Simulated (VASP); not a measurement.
# SrMg (Pm-3m) in VASP: a series of runs

The runs below take SrMg through single point, with PBEsol.

Everything below comes from runs of VASP 6.6.1. Logs are shortened: lines on timing, memory, paths and dates and some standing lists are left out, and cuts for length are marked.

## 1. The cell of the first run

The structure is cubic, space group Pm-3m (No. 221). Conventional cell: a = 3.900 Å, b = 3.900 Å, c = 3.900 Å, α = 90.00°, β = 90.00°, γ = 90.00°. Within 4.4 Å of Sr (site symmetry m-3m) lie 8 Mg at 3.38 Å and 6 Sr at 3.90 Å. Mg (site symmetry m-3m) has 8 Sr at 3.38 Å and 6 Mg at 3.90 Å within 4.4 Å.

## 2. Single point, PBEsol

The input, INCAR:

```
SYSTEM = SrMg
ALGO = Normal
EDIFF = 1E-7
ENCUT = 520
GGA = PS
ISIF = 2
ISMEAR = 0
LASPH = .TRUE.
LCHARG = .FALSE.
LREAL = .FALSE.
LWAVE = .FALSE.
NBANDS = 13
NELM = 80
PREC = Accurate
SIGMA = 0.15
```

The input, KPOINTS:

```
k-points
0
G
  12 12 12
  0 0 0
```

The input, POSCAR:

```
SrMg
1.0
    3.9000000000      0.0000000000      0.0000000000
    0.0000000000      3.9000000000      0.0000000000
    0.0000000000      0.0000000000      3.9000000000
Sr Mg
1 1
Direct
    0.5000000000      0.5000000000      0.5000000000
    0.0000000000      0.0000000000      0.0000000000
```

Potentials or basis: VASP PAW PBE potentials, release 64 (Sr_sv, Mg).

Launch:

```sh
$ cat potpaw_PBE.64/Sr_sv/POTCAR potpaw_PBE.64/Mg/POTCAR > POTCAR
$ mpirun -np 1 vasp_std > vasp.out
```

OUTCAR:

```text
SYSTEM = SrMg
   EDIFF = 1E-7
   ENCUT = 520
   GGA = PS
   ISIF = 2
   ISMEAR = 0
   LASPH = .TRUE.
   LREAL = .FALSE.
   NELM = 80
   PREC = Accurate

 ion  position               nearest neighbor table
   1  0.500  0.500  0.500-   2 3.38   2 3.38   2 3.38   2 3.38   2 3.38   2 3.38   2 3.38   2 3.38

   2  0.000  0.000  0.000-   1 3.38   1 3.38   1 3.38   1 3.38   1 3.38   1 3.38   1 3.38   1 3.38

  LATTYP: Found a simple cubic cell.
 ALAT       =     3.9000000000

  Lattice vectors:

 A1 = (   3.9000000000,   0.0000000000,   0.0000000000)
 A2 = (   0.0000000000,   3.9000000000,   0.0000000000)
 A3 = (   0.0000000000,   0.0000000000,   3.9000000000)

Analysis of symmetry for initial positions (statically):
=====================================================================
 Subroutine PRICEL returns:
 Original cell was already a primitive cell.

 Routine SETGRP: Setting up the symmetry group for a
 simple cubic supercell.

 Subroutine GETGRP returns: Found 48 space group operations
 (whereof 48 operations were pure point group operations)
 out of a pool of 48 trial point group operations.

The static configuration has the point symmetry O_h .

Analysis of symmetry for dynamics (positions and initial velocities):
=====================================================================
 Subroutine PRICEL returns:
 Original cell was already a primitive cell.

 Routine SETGRP: Setting up the symmetry group for a
 simple cubic supercell.

 Subroutine GETGRP returns: Found 48 space group operations
 (whereof 48 operations were pure point group operations)
 out of a pool of 48 trial point group operations.

The dynamic configuration has the point symmetry O_h .

 Subroutine INISYM returns: Found 48 space group operations
 (whereof 48 operations are pure point group operations),
 and found     1 'primitive' translations

----------------------------------------------------------------------------------------

                                     Primitive cell

  volume of cell :      59.3190

  direct lattice vectors                    reciprocal lattice vectors
     3.900000000  0.000000000  0.000000000     0.256410256  0.000000000  0.000000000
     0.000000000  3.900000000  0.000000000     0.000000000  0.256410256  0.000000000
     0.000000000  0.000000000  3.900000000     0.000000000  0.000000000  0.256410256

  length of vectors
     3.900000000  3.900000000  3.900000000     0.256410256  0.256410256  0.256410256

  position of ions in fractional coordinates (direct lattice)
     0.500000000  0.500000000  0.500000000
     0.000000000  0.000000000  0.000000000

  ion indices of the primitive-cell ions
   primitive index   ion index
                 1           1
                 2           2

----------------------------------------------------------------------------------------

 KPOINTS: k-points

Automatic generation of k-mesh.
 Grid dimensions read from file:
 generate k-points for:   12   12   12

 Generating k-lattice:

  Cartesian coordinates                     Fractional coordinates (reciprocal lattice)
     0.021367521  0.000000000  0.000000000     0.083333333  0.000000000  0.000000000
     0.000000000  0.021367521  0.000000000     0.000000000  0.083333333  0.000000000
     0.000000000  0.000000000  0.021367521     0.000000000  0.000000000  0.083333333

  Length of vectors
     0.021367521  0.021367521  0.021367521

  Shift w.r.t. Gamma in fractional coordinates (k-lattice)
     0.000000000  0.000000000  0.000000000

 Subroutine IBZKPT returns following result:
 ===========================================

 Found     84 irreducible k-points:

 Following reciprocal coordinates:
            Coordinates               Weight
  0.000000  0.000000  0.000000      1.000000
  0.083333  0.000000  0.000000      6.000000
  0.166667  0.000000  0.000000      6.000000
  0.250000  0.000000  0.000000      6.000000
  0.333333  0.000000  0.000000      6.000000
  0.416667  0.000000  0.000000      6.000000
[... 16 lines left out ...]
  0.333333  0.333333  0.000000     12.000000
  0.416667  0.333333  0.000000     24.000000
 [... further k-points ...]
   k-points           NKPTS =     84   k-points in BZ     NKDIM =     84   number of bands    NBANDS=     13
   number of dos      NEDOS =    301   number of ions     NIONS =      2
   total plane-waves  NPLWV =  27000
   dimension x,y,z NGX =    30 NGY =   30 NGZ =   30
   dimension x,y,z NGXF=    60 NGYF=   60 NGZF=   60
   ions per type =               1   1
   NGX,Y,Z   is equivalent  to a cutoff of  12.79, 12.79, 12.79 a.u.
   NGXF,Y,Z  is equivalent  to a cutoff of  25.58, 25.58, 25.58 a.u.
 SYSTEM =  SrMg
   PREC   = accura    normal or accurate (medium, high low for compatibility)
   ISTART =      0    job   : 0-new  1-cont  2-samecut
   ICHARG =      2    charge: 1-file 2-atom 10-const
   ISPIN  =      1    spin polarized calculation?
   LNONCOLLINEAR =      F non collinear calculations
   LSORBIT =      F    spin-orbit coupling
   LASPH  =      T    aspherical Exc in radial PAW
   ENCUT  =  520.0 eV  38.22 Ry    6.18 a.u.   7.25  7.25  7.25*2*pi/ulx,y,z
   NELM   =     80;   NELMIN=  2; NELMDL= -5     # of ELM steps
   EDIFF  = 0.1E-06   stopping-criterion for ELM
   LREAL  =      F    real-space projection
   EDIFFG = 0.1E-05   stopping-criterion for IOM
   NSW    =      0    number of steps for IOM
   IBRION =     -1    ionic relax: 0-MD 1-quasi-New 2-CG
   NFREE  =      0    steps in history (QN), initial steepest desc. (CG)
   ISIF   =      2    stress and relaxation
   ISYM   =      2    0-nonsym 1-usesym 2-fastsym
   POTIM  = 0.5000    time-step for ionic-motion
   TEBEG  =    0.0;   TEEND  =   0.0 temperature during run
   PSTRESS=    0.0 pullay stress
   NELECT =      12.0000    total number of electrons
   NUPDOWN=      -1.0000    fix difference up-down
   EMIN   =  10.00;   EMAX   =-10.00  energy-range for DOS
   EFERMI =   0.00;   METHOD = LEGACY
   ISMEAR =     0;   SIGMA  =   0.15  broadening in eV -4-tet -1-fermi 0-gaus
   EFERMI_NEDOS =   21; number of points for ismear=-14 and -15
   IALGO  =     38    algorithm
   IMIX   =      4    mixing-type and parameters
     AMIX     =   0.40;   BMIX     =  1.00
     AMIX_MAG =   1.60;   BMIX_MAG =  1.00
  volume/ion in A,a.u.               =      29.66       200.15
  Fermi-wavevector in a.u.,A,eV,Ry     =   0.961031  1.816085 12.566071  0.923580
  Thomas-Fermi vector in A             =   2.090367
   LORBIT       =      0    0 simple, 1 ext, 2 COOP (PROOUT), +10 PAW based schemes
   GGA     = PS    functional components
   LHFCALC =     F    Hartree Fock is set to
   AEXX    =    0.0000 exact exchange contribution
   IVDW    =     0    specifies the selected vdW correction
   LEPSILON=     F    determine dielectric tensor
   LRPA    =     F    only Hartree local field effects (RPA)
 non-spin polarized calculation
 Gauss-broadening in eV      SIGMA  =   0.15
  energy-cutoff  :      520.00
  volume of cell :       59.32
 maximum number of plane-waves:      1628
 NGX is ok and might be reduce to    30
   NGX = 15   NGY = 15   NGZ = 15

 number of electron      12.0000000 magnetization

 Free energy of the ion-electron system (eV)
  ---------------------------------------------------
  ext. energy  EPLUGINS =         0.00000000
  ---------------------------------------------------
  free energy    TOTEN  =        -3.54181982 eV

  energy without entropy =       -3.52488986  energy(sigma->0) =       -3.53335484

 E-fermi :   2.6800     XC(G=0):  -8.7203

 val. band max:        2.6701937044   @ k =   0.5000   0.4167   0.1667
 cond. band min:       2.6903855041   @ k =   0.2500   0.1667   0.0000
 fundamental gap:      0.0201917997
 Fermi energy:         2.6800283600

 k-point     1 :       0.0000    0.0000    0.0000
  band No.  band energies     occupation
      1     -32.7630      2.00000
      2     -14.7350      2.00000
      3     -14.7350      2.00000
      4     -14.7350      2.00000
      5      -2.5687      2.00000
      6       3.3209      0.00000
      7       3.3209      0.00000
      8       7.1677      0.00000
      9       7.1677      0.00000
     10       7.1677      0.00000
     11       7.8490      0.00000
     12       7.8490      0.00000
     13       7.8490      0.00000

 k-point     2 :       0.0833    0.0000    0.0000
  band No.  band energies     occupation
      1     -32.7618      2.00000
      2     -14.7563      2.00000
      3     -14.7331      2.00000
      4     -14.7331      2.00000
      5      -2.4801      2.00000
      6       3.2676      0.00000
      7       3.3709      0.00000
      8       6.7910      0.00000
      9       6.7910      0.00000
     10       7.0135      0.00000
     11       7.8751      0.00000
     12       8.2373      0.00000
     13       8.2373      0.00000

 k-point     3 :       0.1667    0.0000    0.0000
  band No.  band energies     occupation
      1     -32.7586      2.00000
      2     -14.8140      2.00000
      3     -14.7280      2.00000
      4     -14.7280      2.00000
      5      -2.2206      2.00000
      6       3.0290      0.00100
      7       3.5163      0.00000
      8       6.2486      0.00000
      9       6.2486      0.00000
     10       6.8554      0.00000
     11       7.9483      0.00000
     12       8.8248      0.00000
     13       8.8248      0.00000
[... 305 lines left out ...]
 k-point    23 :       0.3333    0.3333    0.0000
  band No.  band energies     occupation
      1     -32.7369      2.00000
      2     -14.9380      2.00000
      3     -14.9282      2.00000
      4     -14.6933      2.00000
      5      -0.3008      2.00000
      6       2.1141      2.00000
      7       2.9765      0.00518
      8       4.6966      0.00000
      9       5.7985      0.00000
     10       6.3584      0.00000
     11       8.3839      0.00000
     12       8.6122      0.00000
     13      10.8015      0.00000

 k-point    24 :       0.4167    0.3333    0.0000
  band No.  band energies     occupation
      1     -32.7337      2.00000
      2     -14.9848      2.00000
      3     -14.9246      2.00000
      4     -14.6883      2.00000
      5       0.0611      2.00000
      6       1.8109      2.00000
      7       3.1078      0.00006
      8       4.3863      0.00000
      9       5.7493      0.00000
     10       6.3198      0.00000
     11       8.7084      0.00000
     12       9.0411      0.00000
     13      10.3720      0.00000

 [... further k-points ...]

------------------------ aborting loop because EDIFF is reached ----------------------------------------

  FORCE on cell =-STRESS in cart. coord.  units (eV):
  Direction    XX          YY          ZZ          XY          YZ          ZX
  --------------------------------------------------------------------------------------
  -------------------------------------------------------------------------------------
  Total        1.8346591      1.8346591      1.8346591     -0.0000000      0.0000000      0.0000000
  in kB       49.5532484     49.5532484     49.5532484     -0.0000000      0.0000000      0.0000000
  external PRESSURE =      49.5532484 kB  Pullay stress =       0.0000000 kB

 VOLUME and BASIS-vectors are now :
 -----------------------------------------------------------------------------
  energy-cutoff  :      520.00
  volume of cell :       59.32
      direct lattice vectors                 reciprocal lattice vectors
     3.900000000  0.000000000  0.000000000     0.256410256  0.000000000  0.000000000
     0.000000000  3.900000000  0.000000000     0.000000000  0.256410256  0.000000000
     0.000000000  0.000000000  3.900000000     0.000000000  0.000000000  0.256410256

 POSITION                                       TOTAL-FORCE (eV/Angst)
 -----------------------------------------------------------------------------------
      1.95000      1.95000      1.95000         0.000000      0.000000      0.000000
      0.00000      0.00000      0.00000         0.000000      0.000000      0.000000
 -----------------------------------------------------------------------------------
    total drift:                                0.000000      0.000000      0.000000

  FREE ENERGIE OF THE ION-ELECTRON SYSTEM (eV)
  ---------------------------------------------------
  free  energy   TOTEN  =        -3.5418198198 eV

  energy  without entropy=       -3.5248898605  energy(sigma->0) =       -3.53335484
```

Wall time 62 s (1 thread of Intel Xeon Platinum 8259CL at 2.50GHz (Skylake/Cascade Lake), shared host); peak memory 0.22 GiB.

Results:

* Free energy: -3.5418 eV
* Pressure: 5.0 GPa
* Band gap on the k mesh: zero (bands 6 and 7 overlap by 1.46 eV)

Levels at points of the mesh, in eV from the Fermi level:
| k point | band 3 | band 4 | band 5 | band 6 | band 7 | band 8 | band 9 | band 10 |
| --- | --- | --- | --- | --- | --- | --- | --- | --- |
| (0.00, 0.00, 0.00) | -17.42 | -17.42 | -5.25 | 0.64 | 0.64 | 4.49 | 4.49 | 4.49 |
| (0.50, 0.00, 0.00) | -17.39 | -17.39 | -2.60 | -2.46 | 1.68 | 2.41 | 2.41 | 5.32 |
| (0.50, 0.50, 0.00) | -17.67 | -17.36 | -2.38 | 0.21 | 0.21 | 0.39 | 3.31 | 3.31 |
| (0.50, 0.50, 0.50) | -17.63 | -17.63 | -0.82 | -0.82 | -0.82 | 1.25 | 3.88 | 3.88 |

Caveat: the cell stands under pressure; the PAW data sets were made with another functional, which shifts forces and pressure a little.

## 3. Single point, PBEsol

The input, INCAR:

```
SYSTEM = SrMg
  ALGO = Normal
  EDIFF = 1E-6
  ENCUT = 520
  GGA = PS
  ISIF = 2
  ISMEAR = 0
  LASPH = .True.
  LCHARG = .False.
  LREAL = .False.
  LWAVE = .False.
  NBANDS = 13
  NELM = 100
  PREC = Accurate
  SIGMA = 0.15
```

The input, KPOINTS:

```
k-points
0
Gamma
  14 14 14
  0 0 0
```

POSCAR is that of step 2.

Potentials or basis: VASP PAW PBE potentials, release 64 (Sr_sv, Mg).

Launch:

```sh
$ cat potpaw_PBE.64/Sr_sv/POTCAR potpaw_PBE.64/Mg/POTCAR > POTCAR
$ mpirun -np 1 vasp_std > vasp.out
```

OUTCAR:

```text
SYSTEM = SrMg
   EDIFF = 1E-6
   ENCUT = 520
   GGA = PS
   ISIF = 2
   ISMEAR = 0
   LASPH = .True.
   LREAL = .False.
   NELM = 100
   PREC = Accurate

 ion  position               nearest neighbor table
   1  0.500  0.500  0.500-   2 3.38   2 3.38   2 3.38   2 3.38   2 3.38   2 3.38   2 3.38   2 3.38

   2  0.000  0.000  0.000-   1 3.38   1 3.38   1 3.38   1 3.38   1 3.38   1 3.38   1 3.38   1 3.38

  LATTYP: Found a simple cubic cell.
 ALAT       =     3.9000000000

  Lattice vectors:

 A1 = (   3.9000000000,   0.0000000000,   0.0000000000)
 A2 = (   0.0000000000,   3.9000000000,   0.0000000000)
 A3 = (   0.0000000000,   0.0000000000,   3.9000000000)

Analysis of symmetry for initial positions (statically):
=====================================================================
 Subroutine PRICEL returns:
 Original cell was already a primitive cell.

 Routine SETGRP: Setting up the symmetry group for a
 simple cubic supercell.

 Subroutine GETGRP returns: Found 48 space group operations
 (whereof 48 operations were pure point group operations)
 out of a pool of 48 trial point group operations.

The static configuration has the point symmetry O_h .
[... 175 lines left out ...]
      5      -2.5688      2.00000
      6       3.3203      0.00000
      7       3.3203      0.00000
      8       7.1676      0.00000
      9       7.1676      0.00000
     10       7.1676      0.00000
     11       7.8484      0.00000
     12       7.8484      0.00000
     13       7.8484      0.00000
[... 354 lines left out ...]
  band No.  band energies     occupation
      1     -32.7430      2.00000
      2     -14.9684      2.00000
      3     -14.8275      2.00000
      4     -14.7024      2.00000
      5      -0.6613      2.00000
      6       1.8320      2.00000
      7       3.5442      0.00000
      8       4.8387      0.00000
      9       5.5653      0.00000
     10       6.9139      0.00000
     11       8.3211      0.00000
     12       8.6361      0.00000
     13      10.3314      0.00000

 [... further k-points ...]

------------------------ aborting loop because EDIFF is reached ----------------------------------------

  FORCE on cell =-STRESS in cart. coord.  units (eV):
  Direction    XX          YY          ZZ          XY          YZ          ZX
  --------------------------------------------------------------------------------------
  -------------------------------------------------------------------------------------
  Total        1.8458543      1.8458543      1.8458543     -0.0000000      0.0000000      0.0000000
  in kB       49.8556253     49.8556253     49.8556253     -0.0000000      0.0000000      0.0000000
  external PRESSURE =      49.8556253 kB  Pullay stress =       0.0000000 kB

 VOLUME and BASIS-vectors are now :
 -----------------------------------------------------------------------------
  energy-cutoff  :      520.00
  volume of cell :       59.32
      direct lattice vectors                 reciprocal lattice vectors
     3.900000000  0.000000000  0.000000000     0.256410256  0.000000000  0.000000000
     0.000000000  3.900000000  0.000000000     0.000000000  0.256410256  0.000000000
     0.000000000  0.000000000  3.900000000     0.000000000  0.000000000  0.256410256

 POSITION                                       TOTAL-FORCE (eV/Angst)
 -----------------------------------------------------------------------------------
      1.95000      1.95000      1.95000         0.000000      0.000000      0.000000
      0.00000      0.00000      0.00000         0.000000      0.000000      0.000000
 -----------------------------------------------------------------------------------
    total drift:                                0.000000      0.000000      0.000000

  FREE ENERGIE OF THE ION-ELECTRON SYSTEM (eV)
  ---------------------------------------------------
  free  energy   TOTEN  =        -3.5435333368 eV

  energy  without entropy=       -3.5296884443  energy(sigma->0) =       -3.53661089
```

OSZICAR:

```text
N       E                     dE             d eps       ncg     rms          rms(c)
DAV:   1     0.457235673563E+02    0.45724E+02   -0.56642E+03  3184   0.775E+02
DAV:   2    -0.771351194213E+00   -0.46495E+02   -0.45030E+02  4038   0.164E+02
DAV:   3    -0.349672467089E+01   -0.27254E+01   -0.27079E+01  5208   0.304E+01
DAV:   4    -0.357658604016E+01   -0.79861E-01   -0.79837E-01  3922   0.402E+00
DAV:   5    -0.357884605144E+01   -0.22600E-02   -0.22600E-02  4590   0.510E-01    0.187E+01
DAV:   6    -0.355578582934E+01    0.23060E-01   -0.15276E-02  3563   0.100E+00    0.105E+01
DAV:   7    -0.354380410128E+01    0.11982E-01   -0.24070E-02  3688   0.124E+00    0.357E-01
DAV:   8    -0.354351098843E+01    0.29311E-03   -0.18904E-03  5029   0.244E-01    0.740E-02
DAV:   9    -0.354352543550E+01   -0.14447E-04   -0.19008E-05  3908   0.324E-02    0.306E-02
DAV:  10    -0.354353334126E+01   -0.79058E-05   -0.59324E-06  4822   0.209E-02    0.113E-02
DAV:  11    -0.354353333677E+01    0.44878E-08   -0.11881E-07  2281   0.250E-03
   1 F= -.35435333E+01 E0= -.35366109E+01  d E =-.138449E-01
```

stdout:

```text
POSCAR found type information on POSCAR SrMg
 POSCAR found :  2 types and       2 ions
 scaLAPACK will be used
 -----------------------------------------------------------------------------
|                                                                             |
|                                                                             |
|     You enforced a specific xc type in the INCAR file but a different       |
|     I HOPE YOU KNOW WHAT YOU ARE DOING!                                     |
|                                                                             |
 -----------------------------------------------------------------------------

 LDA part: xc-table for (Slater+PW92), standard interpolation
 POSCAR, INCAR and KPOINTS ok, starting setup
 FFT: planning ... GRIDC
 FFT: planning ... GRID_SOFT
 FFT: planning ... GRID
 WAVECAR not read
 entering main loop
```

Run time: 89 s. Hardware: 1 thread of Intel Xeon Platinum 8259CL at 2.50GHz (Skylake/Cascade Lake), shared host; peak memory 0.24 GiB.

What came out:

- Free energy: -3.5435 eV
- Pressure: 5.0 GPa
- Band gap on the k mesh: zero (bands 6 and 7 overlap by 1.46 eV)

Caveat: the cell stands under pressure; the PAW data sets were made with another functional, which shifts forces and pressure a little.

The gap in the log of VASP goes by the Fermi energy; the results here count the filled bands.